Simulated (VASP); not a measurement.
# Ba4Zn4S4O3 (a cell with a defect) in VASP: a series of runs

Runs on Ba4Zn4S4O3 (a cell with a defect). Level: PBE. Tasks: single point.

Program: VASP 6.6.1. These are calculated values, not measurements. Logs are shortened: lines on timing, memory, paths and dates and some standing lists are left out, and cuts for length are marked.

## 1. Starting point

The cell holds a defect, 15 atoms: a = 8.000 Å, b = 6.790 Å, c = 6.177 Å, α = 90.00°, β = 90.00°, γ = 72.87°.

## 2. Single point, PBE

File INCAR:

```
PREC = Accurate ; ENCUT = 520
EDIFF = 1E-6 ; ISMEAR = -1
SIGMA = 0.1 ; LREAL = Auto
LASPH = T ; NELM = 80
ALGO = Normal ; ISIF = 2
LWAVE = F ; LCHARG = T
GGA = PE ; LELF = T
LVHAR = T ; NBANDS = 78
```

File KPOINTS:

```
Automatic mesh
0
Gamma
  2 2 2
```

File POSCAR:

```
Ba4Zn4S4O3
1.0
    8.0003640000      0.0000000000      0.0000000000
    2.0000910000     -6.4891510000      0.0000000000
    0.0000000000      0.0000000000     -6.1766100000
Ba Zn S O
4 4 4 3
Direct
    0.1970938744      0.2309251241      0.7268794695
    0.3146224871      0.7725061414      0.2700306479
    0.6825555219      0.2278398206      0.7309328256
    0.8006298117      0.7694430288      0.2738044008
    0.0357344903      0.8492768931      0.8001112261
    0.4492541241      0.1950743633      0.2404163449
    0.5484514440      0.8051672707      0.7594677339
    0.9617372683      0.1515994928      0.2016803716
    0.3378771884      0.6276176961      0.7617641392
    0.1505936604      0.3745644076      0.2349440875
    0.8470717327      0.6260224180      0.7657014123
    0.6597652588      0.3729799168      0.2389485494
   -0.0007999159      0.0001803009      0.5002363756
    0.4987324024      0.0015510504     -0.0012935898
    0.4989112470     -0.0004607691      0.4993266533
```

Potentials or basis: VASP PAW PBE potentials, release 64 (Ba_sv, Zn, S, O).

Launch:

```bash
> cat potpaw_PBE.64/Ba_sv/POTCAR potpaw_PBE.64/Zn/POTCAR potpaw_PBE.64/S/POTCAR potpaw_PBE.64/O/POTCAR > POTCAR
> mpirun -np 1 vasp_std > vasp.out
```

OUTCAR:

```text
PREC = Accurate
   ENCUT = 520
   EDIFF = 1E-6
   ISMEAR = -1
   LREAL = Auto
   LASPH = T
   NELM = 80
   ISIF = 2
   GGA = PE

 ion  position               nearest neighbor table
   1  0.197  0.231  0.727-  15 2.84  13 2.90  14 2.98  10 3.18   9 3.22   5 3.25  11 3.27  10 3.27
                             7 3.39   6 3.59   8 3.61   6 3.73   8 3.87   3 3.88   2 4.10   3 4.12
   2  0.315  0.773  0.270-  15 2.81  13 2.91  14 2.96   9 3.18   8 3.24  12 3.26   9 3.28  10 3.34
                             6 3.35   7 3.60   5 3.60   7 3.71   6 3.75   4 3.88   1 4.10   4 4.12
   3  0.683  0.228  0.731-  15 2.82  13 2.92  14 2.93  12 3.18   5 3.24   9 3.26  12 3.28  11 3.34
                             7 3.35   6 3.60   8 3.61   6 3.70   7 3.75   1 3.88   4 4.10   1 4.12
   4  0.801  0.769  0.274-  15 2.83  13 2.90  14 2.99  11 3.18  12 3.22   8 3.25  10 3.27  11 3.27
                             6 3.39   7 3.58   5 3.60   7 3.73   5 3.87   2 3.88   3 4.10   2 4.12
   5  0.036  0.849  0.800-  13 2.10  11 2.44   9 2.45   3 3.24   1 3.25   2 3.60   4 3.60   4 3.87
[... 7 lines left out ...]
   9  0.338  0.628  0.762-   7 2.34   5 2.45   2 3.18   1 3.22   3 3.26   2 3.28
  10  0.151  0.375  0.235-   6 2.34   8 2.44   1 3.18   4 3.27   1 3.27   2 3.34
  11  0.847  0.626  0.766-   7 2.34   5 2.44   4 3.18   1 3.27   4 3.27   3 3.34
  12  0.660  0.373  0.239-   6 2.34   8 2.45   3 3.18   4 3.22   2 3.26   3 3.28
  13  0.999  0.000  0.500-   8 2.09   5 2.10   1 2.90   4 2.90   2 2.91   3 2.92
  14  0.499  0.002  0.999-   6 1.95   7 1.95   3 2.93   2 2.96   1 2.98   4 2.99
  15  0.499  1.000  0.499-   6 2.04   7 2.04   2 2.81   3 2.82   4 2.83   1 2.84

  LATTYP: Found a simple monoclinic cell.
 ALAT       =     6.7903935607
 B/A-ratio  =     0.9096100167
 C/A-ratio  =     1.1781885584
 COS(beta)  =    -0.2945471396

  Lattice vectors:

 A1 = (   2.0000910000,  -6.4891510000,   0.0000000000)
 A2 = (   0.0000000000,   0.0000000000,   6.1766100000)
 A3 = (  -8.0003640000,   0.0000000000,   0.0000000000)

Analysis of symmetry for initial positions (statically):
=====================================================================
 Subroutine PRICEL returns:
 Original cell was already a primitive cell.

 Routine SETGRP: Setting up the symmetry group for a
 simple monoclinic supercell.

 Subroutine GETGRP returns: Found  1 space group operations
 (whereof  1 operations were pure point group operations)
 out of a pool of  4 trial point group operations.

The static configuration has the point symmetry C_1 .

Analysis of symmetry for dynamics (positions and initial velocities):
=====================================================================
 Subroutine PRICEL returns:
 Original cell was already a primitive cell.

 Routine SETGRP: Setting up the symmetry group for a
 simple monoclinic supercell.

 Subroutine GETGRP returns: Found  1 space group operations
 (whereof  1 operations were pure point group operations)
 out of a pool of  4 trial point group operations.

The dynamic configuration has the point symmetry C_1 .

 Subroutine INISYM returns: Found  1 space group operations
 (whereof  1 operations are pure point group operations),
 and found     1 'primitive' translations

----------------------------------------------------------------------------------------

                                     Primitive cell

  volume of cell :     320.6622

  direct lattice vectors                    reciprocal lattice vectors
     8.000364000  0.000000000  0.000000000     0.124994313  0.038525841  0.000000000
     2.000091000 -6.489151000  0.000000000     0.000000000 -0.154103364  0.000000000
     0.000000000  0.000000000 -6.176610000     0.000000000  0.000000000 -0.161901108

  length of vectors
     8.000364000  6.790393561  6.176610000     0.130796860  0.154103364  0.161901108

  position of ions in fractional coordinates (direct lattice)
     0.197093874  0.230925124  0.726879469
     0.314622487  0.772506141  0.270030648
     0.682555522  0.227839821  0.730932826
[... 49 lines left out ...]
  volume/ion in A,a.u.               =      21.38       144.26
  Fermi-wavevector in a.u.,A,eV,Ry     =   1.211639  2.289666 19.974302  1.468070
  Thomas-Fermi vector in A             =   2.347149
   LORBIT       =      0    0 simple, 1 ext, 2 COOP (PROOUT), +10 PAW based schemes
   GGA     = PE    functional components
   LHFCALC =     F    Hartree Fock is set to
   AEXX    =    0.0000 exact exchange contribution
   IVDW    =     0    specifies the selected vdW correction
   LEPSILON=     F    determine dielectric tensor
   LRPA    =     F    only Hartree local field effects (RPA)
 non-spin polarized calculation
  energy-cutoff  :      520.00
  volume of cell :      320.66
 maximum number of plane-waves:      8672
 NGX is ok and might be reduce to    60
   NGX = 29   NGY = 25   NGZ = 23

 number of electron     129.9999993 magnetization

 Free energy of the ion-electron system (eV)
  ---------------------------------------------------
  ext. energy  EPLUGINS =         0.00000000
  ---------------------------------------------------
  free energy    TOTEN  =       -67.49506062 eV

  energy without entropy =      -67.49422414  energy(sigma->0) =      -67.49464238

 E-fermi :   3.6567     XC(G=0):  -9.6968

 val. band max:        2.9277715673   @ k =   0.5000   0.0000   0.5000
 cond. band min:       4.2836067944   @ k =   0.0000   0.0000   0.5000
 fundamental gap:      1.3558352271
 Fermi energy:         3.6566559335

 k-point     1 :       0.0000    0.0000    0.0000
  band No.  band energies     occupation
      1     -24.2302      2.00000
      2     -24.1941      2.00000
      3     -24.1333      2.00000
      4     -24.1145      2.00000
      5     -14.6028      2.00000
      6     -14.2120      2.00000
[... 629 lines left out ...]
     76       7.3404      0.00000
     77       7.6248      0.00000
 [bands above 77 left out]

------------------------ aborting loop because EDIFF is reached ----------------------------------------

  FORCE on cell =-STRESS in cart. coord.  units (eV):
  Direction    XX          YY          ZZ          XY          YZ          ZX
  --------------------------------------------------------------------------------------
  -------------------------------------------------------------------------------------
  Total        2.3456442      0.5420836     -1.3916887      0.0576844     -2.4333212      0.0141128
  in kB       11.7199272      2.7085013     -6.9535226      0.2882182    -12.1580020      0.0705139
  external PRESSURE =       2.4916353 kB  Pullay stress =       0.0000000 kB

 VOLUME and BASIS-vectors are now :
 -----------------------------------------------------------------------------
  energy-cutoff  :      520.00
  volume of cell :      320.66
      direct lattice vectors                 reciprocal lattice vectors
     8.000364000  0.000000000  0.000000000     0.124994313  0.038525841  0.000000000
     2.000091000 -6.489151000  0.000000000     0.000000000 -0.154103364  0.000000000
     0.000000000  0.000000000 -6.176610000     0.000000000  0.000000000 -0.161901108

 POSITION                                       TOTAL-FORCE (eV/Angst)
 -----------------------------------------------------------------------------------
      2.03869     -1.49851     -4.48965        -0.027793     -0.010805     -0.043008
      4.06218     -5.01291     -1.66787        -0.036035      0.023987      0.043820
      5.91639     -1.47849     -4.51469         0.040062     -0.024968     -0.040870
      7.94429     -4.99303     -1.69118         0.027095      0.011287      0.044657
      1.98452     -5.51109     -4.94198        -0.000770      0.031110     -0.018951
      3.98436     -1.26587     -1.48496         0.000119     -0.078589     -0.022230
      5.99822     -5.22485     -4.69094        -0.003120      0.073959      0.019270
      7.99746     -0.98375     -1.24570         0.002852     -0.034268      0.033298
      3.95843     -4.07271     -4.70512        -0.001143     -0.011308     -0.016108
      1.95397     -2.43061     -1.45116        -0.003855      0.005203      0.011255
      8.02898     -4.06235     -4.72944         0.004914     -0.003975     -0.011518
      6.02436     -2.42032     -1.47589        -0.003446      0.011530      0.011396
      7.99432     -0.00117     -3.08976        -0.003769      0.005359     -0.005382
      3.99314     -0.01007     -6.16862        -0.000191      0.002588     -0.004176
      5.99064     -6.48616     -3.08415         0.005081     -0.001109     -0.001453
 -----------------------------------------------------------------------------------
    total drift:                                0.010096      0.002284     -0.004356

  FREE ENERGIE OF THE ION-ELECTRON SYSTEM (eV)
  ---------------------------------------------------
  free  energy   TOTEN  =       -67.4950606208 eV

  energy  without entropy=      -67.4942241364  energy(sigma->0) =      -67.49464238
```

Run time: 3.6 min. Hardware: 1 thread of Intel Xeon Platinum 8559C (Emerald Rapids), shared host; peak memory 0.44 GiB.

What came out:

```
Free energy            : -67.4951 eV
Pressure               : 0.2 GPa
Largest force          : 0.082 eV/Å
Band gap on the k mesh : 1.36 eV, indirect (least direct gap 1.52 eV)
```

Forces on the atoms (eV/Å):
```
Ba  -0.028 -0.011 -0.043
Ba  -0.036  0.024  0.044
Ba   0.040 -0.025 -0.041
Ba   0.027  0.011  0.045
Zn  -0.001  0.031 -0.019
Zn   0.000 -0.079 -0.022
Zn  -0.003  0.074  0.019
Zn   0.003 -0.034  0.033
S   -0.001 -0.011 -0.016
S   -0.004  0.005  0.011
S    0.005 -0.004 -0.012
S   -0.003  0.012  0.011
O   -0.004  0.005 -0.005
O    0.000  0.003 -0.004
O    0.005 -0.001 -0.001
```

Stress tensor (GPa, compression positive):
```
 1.17  0.03  0.01
 0.03  0.27 -1.22
 0.01 -1.22 -0.70
```

Levels at points of the mesh, in eV from the valence-band top:
```csv
k point,band 62,band 63,band 64,band 65,band 66,band 67,band 68,band 69
"(0.00, 0.00, 0.00)",-1.28,-1.18,-1.07,-0.80,2.17,2.19,2.80,2.98
"(0.50, 0.00, 0.00)",-1.51,-1.14,-0.98,-0.61,2.33,2.75,3.41,3.62
"(0.00, 0.50, 0.00)",-1.36,-1.32,-1.25,-0.50,1.66,2.02,2.86,3.02
"(0.50, 0.50, 0.00)",-1.27,-1.25,-1.06,-0.76,2.41,2.88,3.01,3.10
"(0.00, 0.00, 0.50)",-1.44,-1.30,-1.30,-0.17,1.36,2.30,2.85,3.25
"(0.50, 0.00, 0.50)",-1.57,-1.48,-1.43,0.00,2.21,2.68,3.14,3.38
"(0.00, 0.50, 0.50)",-1.47,-1.39,-1.26,-0.01,1.93,2.10,2.23,2.82
"(0.50, 0.50, 0.50)",-1.54,-1.51,-1.48,-0.01,1.66,2.96,3.28,3.43
```

Caveat: the k mesh is coarse (spacing up to 0.51 Å⁻¹), so the values aren't converged; spin-orbit coupling is left out, which moves the levels of the heavy elements. Expect the measured gap to be larger: semilocal functionals such as PBE lack the derivative discontinuity.

## 3. Single point, PBE

File INCAR:

```
SYSTEM = Ba4Zn4S4O3
ALGO = Normal ; EDIFF = 1E-6
ENCUT = 520 ; GGA = PE
ISIF = 2 ; ISMEAR = -1
LASPH = .TRUE. ; LCHARG = .FALSE.
LREAL = Auto ; LWAVE = .FALSE.
NBANDS = 78 ; NELM = 100
PREC = Accurate ; SIGMA = 0.1
```

File KPOINTS:

```
k-points
0
G
  2 2 2
  0 0 0
```

File POSCAR:

```
Ba4Zn4S4O3
1.0
    8.0003640000      0.0000000000      0.0000000000
    2.0000910000     -6.4891510000      0.0000000000
    0.0000000000      0.0000000000     -6.1766100000
Ba Zn S O
4 4 4 3
Direct
    0.2052071822      0.2432538556      0.7447972270
    0.3204309215      0.7656941563      0.2545843108
    0.6665765850      0.2395279444      0.7476826285
    0.7996759780      0.7657242064      0.2539367064
    0.0286463615      0.8660994327      0.7583860726
    0.4493181297      0.1891101008      0.2513257272
    0.5497278261      0.8064509518      0.7542653656
    0.9578479701      0.1777872021      0.2189514960
    0.3383421338      0.6323616140      0.7529021583
    0.1513139590      0.3772234611      0.2463045263
    0.8445598774      0.6216669946      0.7516951855
    0.6614131253      0.3672169133      0.2496098993
    0.0193830395     -0.0678980964      0.3934187200
    0.4949722841      0.0109522802     -0.0055368560
    0.4950732571      0.0077520156      0.5073425390
```

Potentials or basis: VASP PAW PBE potentials, release 64 (Ba_sv, Zn, S, O).

Launch:

```bash
> cat potpaw_PBE.64/Ba_sv/POTCAR potpaw_PBE.64/Zn/POTCAR potpaw_PBE.64/S/POTCAR potpaw_PBE.64/O/POTCAR > POTCAR
> mpirun -np 1 vasp_std > vasp.out
```

Run time: 4.5 min. Hardware: 1 thread of Intel Xeon Platinum 8559C (Emerald Rapids), shared host; peak memory 0.44 GiB.

It converged, with:

* Free energy: -66.9784 eV
* Pressure: 2.4 GPa
* Largest force: 1.110 eV/Å
* Band gap on the k mesh: 1.08 eV, indirect (least direct gap 1.36 eV)

Forces on the atoms (eV/Å):
```
Ba  -0.097  0.022  0.076
Ba   0.052  0.003  0.118
Ba   0.126  0.005  0.066
Ba  -0.059 -0.007  0.108
Zn   0.017  0.075 -0.012
Zn   0.020 -0.094  0.065
Zn   0.002  0.044  0.015
Zn  -0.019  0.101  0.331
S   -0.010 -0.012  0.027
S   -0.019  0.034  0.096
S    0.028 -0.033  0.038
S   -0.001 -0.004  0.061
O   -0.035 -0.237 -1.084
O   -0.003  0.037  0.035
O   -0.001  0.067  0.059
```

Stress tensor (GPa, compression positive):
```
 3.42  0.04  0.02
 0.04  2.42 -0.67
 0.02 -0.67  1.30
```

Levels at points of the mesh, in eV from the valence-band top:
| k point | band 61 | band 62 | band 63 | band 64 | band 65 | band 66 | band 67 | band 68 | band 69 | band 70 |
| --- | --- | --- | --- | --- | --- | --- | --- | --- | --- | --- |
| (0.00, 0.00, 0.00) | -2.03 | -1.79 | -1.59 | -1.43 | -1.18 | 1.55 | 1.63 | 1.93 | 2.58 | 2.97 |
| (0.50, 0.00, 0.00) | -2.13 | -1.98 | -1.70 | -1.51 | -0.54 | 1.86 | 2.20 | 2.76 | 2.78 | 3.13 |
| (0.00, 0.50, 0.00) | -2.03 | -1.94 | -1.85 | -1.70 | -0.37 | 1.22 | 1.58 | 2.11 | 2.59 | 2.70 |
| (0.50, 0.50, 0.00) | -1.87 | -1.81 | -1.73 | -1.55 | -0.75 | 1.78 | 2.33 | 2.41 | 2.53 | 2.68 |
| (0.00, 0.00, 0.50) | -2.08 | -1.94 | -1.90 | -1.80 | -0.43 | 1.08 | 1.84 | 2.13 | 2.92 | 3.02 |
| (0.50, 0.00, 0.50) | -2.17 | -2.13 | -2.04 | -2.01 | -0.09 | 1.74 | 2.32 | 2.84 | 2.98 | 3.18 |
| (0.00, 0.50, 0.50) | -2.14 | -2.07 | -1.94 | -1.84 | 0.00 | 1.36 | 1.67 | 1.87 | 2.32 | 2.64 |
| (0.50, 0.50, 0.50) | -2.24 | -2.15 | -2.06 | -1.88 | -0.15 | 1.34 | 2.55 | 2.85 | 2.97 | 3.17 |

Caveat: the k mesh is coarse (spacing up to 0.51 Å⁻¹), so the values aren't converged; spin-orbit coupling is left out, which moves the levels of the heavy elements.

## 4. Single point, PBE

File INCAR:

```
  PREC = Accurate
  ENCUT = 520
  EDIFF = 1E-6
  ISMEAR = -1
  SIGMA = 0.1
  LREAL = Auto
  LASPH = T
  NELM = 60
  ALGO = Normal
  ISIF = 2
  LWAVE = F
  LCHARG = F
  GGA = PE
  NBANDS = 78
```

File KPOINTS:

```
regular mesh
0
Gamma
  2 2 2
```

File POSCAR:

```
Ba4Zn4S4O3
1.0
    8.0003640000      0.0000000000      0.0000000000
    2.0000910000     -6.4891510000      0.0000000000
    0.0000000000      0.0000000000     -6.1766100000
Ba Zn S O
4 4 4 3
Direct
    0.2069389763      0.2462197289      0.7506606375
    0.3320008870      0.7593424779      0.2502966838
    0.6618985644      0.2406558269      0.7505209168
    0.7929098544      0.7623340865      0.2499790338
    0.0249151711      0.8746339852      0.7488092983
    0.4484278409      0.1861545524      0.2505811440
    0.5500293186      0.8055839662      0.7502069906
    0.9559909731      0.1959901996      0.2518141829
    0.3371184152      0.6352670789      0.7501448205
    0.1520667645      0.3807379425      0.2505175169
    0.8432721724      0.6175262373      0.7498901501
    0.6621585231      0.3630468762      0.2504265285
    0.0258525648     -0.0868810111      0.2510033821
    0.4947540786      0.0100866816     -0.0069397291
    0.4944123012      0.0108598182      0.5084688850
```

Launch:

```bash
> cat potpaw_PBE.64/Ba_sv/POTCAR potpaw_PBE.64/Zn/POTCAR potpaw_PBE.64/S/POTCAR potpaw_PBE.64/O/POTCAR > POTCAR
> mpirun -np 1 vasp_std > vasp.out
```

It took 4.4 min on 1 thread of Intel Xeon Platinum 8559C (Emerald Rapids), shared host; peak memory 0.44 GiB.

Results (log left out):

| Property | Result |
| --- | --- |
| Free energy | -66.2826 eV |
| Pressure | 4.7 GPa |
| Largest force | 0.286 eV/Å |
| Band gap on the k mesh | 0.95 eV, indirect (least direct gap 0.98 eV) |

Forces in eV/Å, atoms in the order of the input:
```
Ba  -0.085  0.007 -0.002
Ba   0.260  0.117  0.005
Ba   0.120 -0.009 -0.003
Ba  -0.251  0.081  0.004
Zn  -0.001  0.007  0.000
Zn   0.016 -0.088  0.002
Zn   0.005  0.058 -0.005
Zn  -0.012 -0.118 -0.001
S   -0.007 -0.044 -0.002
S   -0.005  0.007  0.000
S    0.004 -0.027 -0.001
S    0.011  0.043 -0.001
O   -0.009 -0.132  0.000
O   -0.023  0.044 -0.010
O   -0.023  0.052  0.013
```

Stress tensor (GPa, compression positive):
```
 5.57 -0.03 -0.01
-0.03  4.84  0.02
-0.01  0.02  3.59
```

Levels at points of the mesh, in eV from the valence-band top:
| k point | band 61 | band 62 | band 63 | band 64 | band 65 | band 66 | band 67 | band 68 | band 69 | band 70 |
| --- | --- | --- | --- | --- | --- | --- | --- | --- | --- | --- |
| (0.00, 0.00, 0.00) | -2.10 | -1.96 | -1.83 | -1.67 | -1.25 | 1.09 | 1.33 | 1.78 | 2.40 | 2.83 |
| (0.50, 0.00, 0.00) | -2.28 | -2.11 | -1.95 | -1.78 | -0.50 | 1.38 | 2.06 | 2.10 | 2.70 | 2.88 |
| (0.00, 0.50, 0.00) | -2.27 | -2.13 | -2.12 | -1.97 | -0.29 | 0.95 | 1.22 | 2.16 | 2.31 | 2.33 |
| (0.50, 0.50, 0.00) | -2.12 | -1.98 | -1.91 | -1.81 | -0.73 | 1.32 | 2.05 | 2.16 | 2.24 | 2.52 |
| (0.00, 0.00, 0.50) | -2.37 | -2.12 | -2.04 | -1.94 | -0.76 | 1.33 | 1.55 | 1.58 | 2.75 | 2.87 |
| (0.50, 0.00, 0.50) | -2.44 | -2.37 | -2.29 | -2.02 | -0.27 | 1.72 | 2.14 | 2.61 | 2.64 | 2.98 |
| (0.00, 0.50, 0.50) | -2.43 | -2.32 | -2.24 | -2.21 | 0.00 | 0.98 | 1.48 | 1.89 | 1.94 | 2.48 |
| (0.50, 0.50, 0.50) | -2.51 | -2.39 | -2.32 | -1.83 | -0.36 | 1.67 | 1.97 | 2.53 | 2.66 | 3.05 |

Caveat: the k mesh is coarse (spacing up to 0.51 Å⁻¹), so the values aren't converged; spin-orbit coupling is left out, which moves the levels of the heavy elements.
